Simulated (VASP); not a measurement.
# YTe (I4/mmm) in VASP: a series of runs

YTe is run at these levels: PBEsol; tasks: single point.

Program: VASP 6.6.1. These are calculated values, not measurements. Logs are shortened: lines on timing, memory, paths and dates and some standing lists are left out, and cuts for length are marked.

## Step 1: The cell of the first run

The structure is tetragonal, space group I4/mmm (No. 139). Conventional cell: a = 4.374 Å, b = 4.374 Å, c = 5.912 Å, α = 90.00°, β = 90.00°, γ = 90.00°. Within 3.9 Å of Y (site symmetry 4/mmm) lie 6 Te at 2.96 to 3.09 Å. Te (site symmetry 4/mmm) has 6 Y at 2.96 to 3.09 Å within 3.9 Å.

## Step 2: Single point, PBEsol (strain +0.015 along x and y, -0.030 along z)

Contents of INCAR:

```
SYSTEM = YTe
  PREC = Accurate
  ENCUT = 520
  EDIFF = 1E-6
  ISMEAR = 0
  SIGMA = 0.15
  LREAL = .False.
  LASPH = .True.
  NELM = 80
  ALGO = Normal
  ISIF = 2
  LWAVE = .False.
  LCHARG = .False.
  GGA = PS
  NBANDS = 16
```

Contents of KPOINTS:

```
Automatic mesh
0
Gamma
  14 14 14
  0 0 0
```

Contents of POSCAR:

```
YTe
1.0
    0.0000000000      3.0932125000      2.9560750000
    3.0932125000      0.0000000000      2.9560750000
    3.0932125000      3.0932125000      0.0000000000
Y Te
1 1
Direct
    0.0000000000      0.0000000000      0.0000000000
    0.5000000000      0.5000000000      0.5000000000
```

Potentials or basis: VASP PAW PBE potentials, release 64 (Y_sv, Te).

The run is started by

```console
$ cat potpaw_PBE.64/Y_sv/POTCAR potpaw_PBE.64/Te/POTCAR > POTCAR
$ mpirun -np 1 vasp_std > vasp.out
```

OUTCAR:

```text
SYSTEM = YTe
   PREC = Accurate
   ENCUT = 520
   EDIFF = 1E-6
   ISMEAR = 0
   LREAL = .False.
   LASPH = .True.
   NELM = 80
   ISIF = 2
   GGA = PS

 ion  position               nearest neighbor table
   1  0.000  0.000  0.000-   2 2.96   2 2.96   2 3.09   2 3.09   2 3.09   2 3.09
   2  0.500  0.500  0.500-   1 2.96   1 2.96   1 3.09   1 3.09   1 3.09   1 3.09

  LATTYP: Found a body centered tetragonal cell.
 ALAT       =     4.3744630688
 C/A-ratio  =     1.3515144389

  Lattice vectors:

 A1 = (   0.0000000000,  -3.0932125000,  -2.9560750000)
 A2 = (   0.0000000000,   3.0932125000,  -2.9560750000)
 A3 = (   3.0932125000,   0.0000000000,   2.9560750000)

Analysis of symmetry for initial positions (statically):
=====================================================================
 Subroutine PRICEL returns:
 Original cell was already a primitive cell.

 Routine SETGRP: Setting up the symmetry group for a
 body centered tetragonal supercell.

 Subroutine GETGRP returns: Found 16 space group operations
 (whereof 16 operations were pure point group operations)
 out of a pool of 16 trial point group operations.

The static configuration has the point symmetry D_4h.

Analysis of symmetry for dynamics (positions and initial velocities):
=====================================================================
 Subroutine PRICEL returns:
 Original cell was already a primitive cell.

 Routine SETGRP: Setting up the symmetry group for a
 body centered tetragonal supercell.

 Subroutine GETGRP returns: Found 16 space group operations
 (whereof 16 operations were pure point group operations)
 out of a pool of 16 trial point group operations.

The dynamic configuration has the point symmetry D_4h.

 Subroutine INISYM returns: Found 16 space group operations
 (whereof 16 operations are pure point group operations),
 and found     1 'primitive' translations

----------------------------------------------------------------------------------------

                                     Primitive cell

  volume of cell :      56.5672

  direct lattice vectors                    reciprocal lattice vectors
     0.000000000  3.093212500  2.956075000    -0.161644245  0.161644245  0.169143205
     3.093212500  0.000000000  2.956075000     0.161644245 -0.161644245  0.169143205
     3.093212500  3.093212500  0.000000000     0.161644245  0.161644245 -0.169143205

  length of vectors
     4.278591237  4.278591237  4.374463069     0.284371496  0.284371496  0.284371496

  position of ions in fractional coordinates (direct lattice)
     0.000000000  0.000000000  0.000000000
     0.500000000  0.500000000  0.500000000

  ion indices of the primitive-cell ions
   primitive index   ion index
                 1           1
                 2           2

----------------------------------------------------------------------------------------

 KPOINTS: Automatic mesh

Automatic generation of k-mesh.
 Grid dimensions read from file:
 generate k-points for:   14   14   14

 Generating k-lattice:

  Cartesian coordinates                     Fractional coordinates (reciprocal lattice)
    -0.011546018  0.011546018  0.012081658     0.071428571  0.000000000  0.000000000
     0.011546018 -0.011546018  0.012081658     0.000000000  0.071428571  0.000000000
     0.011546018  0.011546018 -0.012081658     0.000000000  0.000000000  0.071428571

  Length of vectors
     0.020312250  0.020312250  0.020312250

  Shift w.r.t. Gamma in fractional coordinates (k-lattice)
     0.000000000  0.000000000  0.000000000

 Subroutine IBZKPT returns following result:
 ===========================================

 Found    244 irreducible k-points:

 Following reciprocal coordinates:
            Coordinates               Weight
  0.000000  0.000000  0.000000      1.000000
  0.071429  0.000000  0.000000      8.000000
  0.142857  0.000000  0.000000      8.000000
  0.214286  0.000000  0.000000      8.000000
  0.285714  0.000000  0.000000      8.000000
  0.357143  0.000000  0.000000      8.000000
[... 16 lines left out ...]
  0.214286  0.142857  0.000000      8.000000
  0.285714  0.142857  0.000000      8.000000
 [... further k-points ...]
   k-points           NKPTS =    244   k-points in BZ     NKDIM =    244   number of bands    NBANDS=     16
   number of dos      NEDOS =    301   number of ions     NIONS =      2
   total plane-waves  NPLWV =  36864
   dimension x,y,z NGX =    32 NGY =   32 NGZ =   36
   dimension x,y,z NGXF=    64 NGYF=   64 NGZF=   72
   ions per type =               1   1
   NGX,Y,Z   is equivalent  to a cutoff of  12.43, 12.43, 13.68 a.u.
   NGXF,Y,Z  is equivalent  to a cutoff of  24.87, 24.87, 27.36 a.u.
 SYSTEM =  YTe
   PREC   = accura    normal or accurate (medium, high low for compatibility)
   ISTART =      0    job   : 0-new  1-cont  2-samecut
   ICHARG =      2    charge: 1-file 2-atom 10-const
   ISPIN  =      1    spin polarized calculation?
   LNONCOLLINEAR =      F non collinear calculations
   LSORBIT =      F    spin-orbit coupling
   LASPH  =      T    aspherical Exc in radial PAW
   ENCUT  =  520.0 eV  38.22 Ry    6.18 a.u.   7.96  7.96  8.13*2*pi/ulx,y,z
   NELM   =     80;   NELMIN=  2; NELMDL= -5     # of ELM steps
   EDIFF  = 0.1E-05   stopping-criterion for ELM
   LREAL  =      F    real-space projection
   EDIFFG = 0.1E-04   stopping-criterion for IOM
   NSW    =      0    number of steps for IOM
   IBRION =     -1    ionic relax: 0-MD 1-quasi-New 2-CG
   NFREE  =      0    steps in history (QN), initial steepest desc. (CG)
   ISIF   =      2    stress and relaxation
   ISYM   =      2    0-nonsym 1-usesym 2-fastsym
   POTIM  = 0.5000    time-step for ionic-motion
   TEBEG  =    0.0;   TEEND  =   0.0 temperature during run
   PSTRESS=    0.0 pullay stress
   NELECT =      17.0000    total number of electrons
   NUPDOWN=      -1.0000    fix difference up-down
   EMIN   =  10.00;   EMAX   =-10.00  energy-range for DOS
   EFERMI =   0.00;   METHOD = LEGACY
   ISMEAR =     0;   SIGMA  =   0.15  broadening in eV -4-tet -1-fermi 0-gaus
   EFERMI_NEDOS =   21; number of points for ismear=-14 and -15
   IALGO  =     38    algorithm
   IMIX   =      4    mixing-type and parameters
     AMIX     =   0.40;   BMIX     =  1.00
     AMIX_MAG =   1.60;   BMIX_MAG =  1.00
  volume/ion in A,a.u.               =      28.28       190.87
  Fermi-wavevector in a.u.,A,eV,Ry     =   1.096569  2.072216 16.360524  1.202465
  Thomas-Fermi vector in A             =   2.232914
   LORBIT       =      0    0 simple, 1 ext, 2 COOP (PROOUT), +10 PAW based schemes
   GGA     = PS    functional components
   LHFCALC =     F    Hartree Fock is set to
   AEXX    =    0.0000 exact exchange contribution
   IVDW    =     0    specifies the selected vdW correction
   LEPSILON=     F    determine dielectric tensor
   LRPA    =     F    only Hartree local field effects (RPA)
 non-spin polarized calculation
 Gauss-broadening in eV      SIGMA  =   0.15
  energy-cutoff  :      520.00
  volume of cell :       56.57
 maximum number of plane-waves:      1548
   NGX = 15   NGY = 15   NGZ = 17

 number of electron      17.0000001 magnetization

 Free energy of the ion-electron system (eV)
  ---------------------------------------------------
  ext. energy  EPLUGINS =         0.00000000
  ---------------------------------------------------
  free energy    TOTEN  =       -13.05584317 eV

  energy without entropy =      -13.04247209  energy(sigma->0) =      -13.04915763

 E-fermi :   6.8891     XC(G=0): -10.0410

 val. band max:        6.8889151974   @ k =  -0.3571   0.1429   0.4286
 cond. band min:       6.9031658517   @ k =   0.3571   0.1429   0.0714
 fundamental gap:      0.0142506542
 Fermi energy:         6.8891174514

 k-point     1 :       0.0000    0.0000    0.0000
  band No.  band energies     occupation
      1     -36.7854      2.00000
      2     -16.8131      2.00000
      3     -16.8023      2.00000
      4     -16.8023      2.00000
      5      -6.3846      2.00000
      6       4.6764      2.00000
[... 8 lines left out ...]
     15      12.0995      0.00000
     16      16.9363      0.00000

 k-point     2 :       0.0714    0.0000    0.0000
  band No.  band energies     occupation
      1     -36.7850      2.00000
      2     -16.8173      2.00000
      3     -16.8055      2.00000
      4     -16.8029      2.00000
      5      -6.3372      2.00000
      6       4.2828      2.00000
[... 8 lines left out ...]
     15      12.2812      0.00000
     16      16.0043      0.00000

 k-point     3 :       0.1429    0.0000    0.0000
  band No.  band energies     occupation
      1     -36.7841      2.00000
      2     -16.8359      2.00000
      3     -16.8077      2.00000
      4     -16.8046      2.00000
      5      -6.2005      2.00000
      6       3.4511      2.00000
[... 8 lines left out ...]
     15      12.7374      0.00000
     16      14.9937      0.00000

 k-point     4 :       0.2143    0.0000    0.0000
  band No.  band energies     occupation
      1     -36.7827      2.00000
      2     -16.8651      2.00000
      3     -16.8081      2.00000
      4     -16.8071      2.00000
      5      -5.9911      2.00000
      6       2.5637      2.00000
[... 8 lines left out ...]
     15      13.0204      0.00000
     16      14.5783      0.00000
[... 324 lines left out ...]
 k-point    22 :       0.1429    0.1429    0.0000
  band No.  band energies     occupation
      1     -36.7835      2.00000
      2     -16.8391      2.00000
      3     -16.8116      2.00000
      4     -16.8116      2.00000
      5      -6.1163      2.00000
      6       2.9949      2.00000
[... 8 lines left out ...]
     15      13.0445      0.00000
     16      15.0829      0.00000

 k-point    23 :       0.2143    0.1429    0.0000
  band No.  band energies     occupation
      1     -36.7823      2.00000
      2     -16.8573      2.00000
      3     -16.8159      2.00000
      4     -16.8140      2.00000
      5      -5.9665      2.00000
      6       2.4581      2.00000
[... 8 lines left out ...]
     15      13.4374      0.00000
     16      14.3049      0.00000

 k-point    24 :       0.2857    0.1429    0.0000
  band No.  band energies     occupation
      1     -36.7809      2.00000
      2     -16.8835      2.00000
      3     -16.8197      2.00000
      4     -16.8149      2.00000
      5      -5.7706      2.00000
      6       1.9187      2.00000
[... 8 lines left out ...]
     15      13.7256      0.00000
     16      13.8667      0.00000

 [... further k-points ...]

------------------------ aborting loop because EDIFF is reached ----------------------------------------

  FORCE on cell =-STRESS in cart. coord.  units (eV):
  Direction    XX          YY          ZZ          XY          YZ          ZX
  --------------------------------------------------------------------------------------
  -------------------------------------------------------------------------------------
  Total       -0.8896581     -0.8896581      1.8427121      0.0000000      0.0000000      0.0000000
  in kB      -25.1981570    -25.1981570     52.1918994      0.0000000      0.0000000      0.0000000
  external PRESSURE =       0.5985285 kB  Pullay stress =       0.0000000 kB

 VOLUME and BASIS-vectors are now :
 -----------------------------------------------------------------------------
  energy-cutoff  :      520.00
  volume of cell :       56.57
      direct lattice vectors                 reciprocal lattice vectors
     0.000000000  3.093212500  2.956075000    -0.161644245  0.161644245  0.169143205
     3.093212500  0.000000000  2.956075000     0.161644245 -0.161644245  0.169143205
     3.093212500  3.093212500  0.000000000     0.161644245  0.161644245 -0.169143205

 POSITION                                       TOTAL-FORCE (eV/Angst)
 -----------------------------------------------------------------------------------
      0.00000      0.00000      0.00000         0.000000     -0.000000      0.000000
      3.09321      3.09321      2.95607        -0.000000      0.000000     -0.000000
 -----------------------------------------------------------------------------------
    total drift:                                0.000000     -0.000000     -0.000000

  FREE ENERGIE OF THE ION-ELECTRON SYSTEM (eV)
  ---------------------------------------------------
  free  energy   TOTEN  =       -13.0558431728 eV

  energy  without entropy=      -13.0424720869  energy(sigma->0) =      -13.04915763
```

It took 1.8 min on 1 thread of Intel Xeon Platinum 8488C (Sapphire Rapids), shared host; peak memory 0.4 GiB.

Results:

- Free energy: -13.0558 eV
- Pressure: 0.1 GPa
- Band gap on the k mesh: zero (an odd number of electrons rules out a gap without spin polarisation)

Levels at points of the mesh, in eV from the Fermi level:
| k point | band 5 | band 6 | band 7 | band 8 | band 9 | band 10 | band 11 | band 12 | band 13 | band 14 |
| --- | --- | --- | --- | --- | --- | --- | --- | --- | --- | --- |
| (0.00, 0.00, 0.00) | -13.27 | -2.21 | -2.21 | -2.12 | -0.39 | -0.39 | -0.05 | 0.24 | 0.29 | 1.61 |
| (0.50, 0.00, 0.00) | -12.11 | -6.37 | -4.18 | -4.17 | 1.53 | 1.71 | 1.84 | 1.94 | 4.30 | 4.83 |
| (0.50, 0.50, 0.00) | -12.40 | -4.99 | -3.47 | -3.47 | -1.95 | 1.35 | 1.41 | 2.52 | 2.52 | 3.39 |
| (0.50, 0.00, 0.50) | -12.46 | -5.21 | -3.27 | -3.23 | -1.95 | 1.13 | 1.59 | 2.47 | 2.65 | 3.29 |

Caveat: the cell differs from its parent crystal (strain +0.015 along x and y, -0.030 along z); the PAW data sets were made with another functional, which shifts forces and pressure a little; spin-orbit coupling is left out, which moves the levels of the heavy elements.

[end of part 1 of 3]
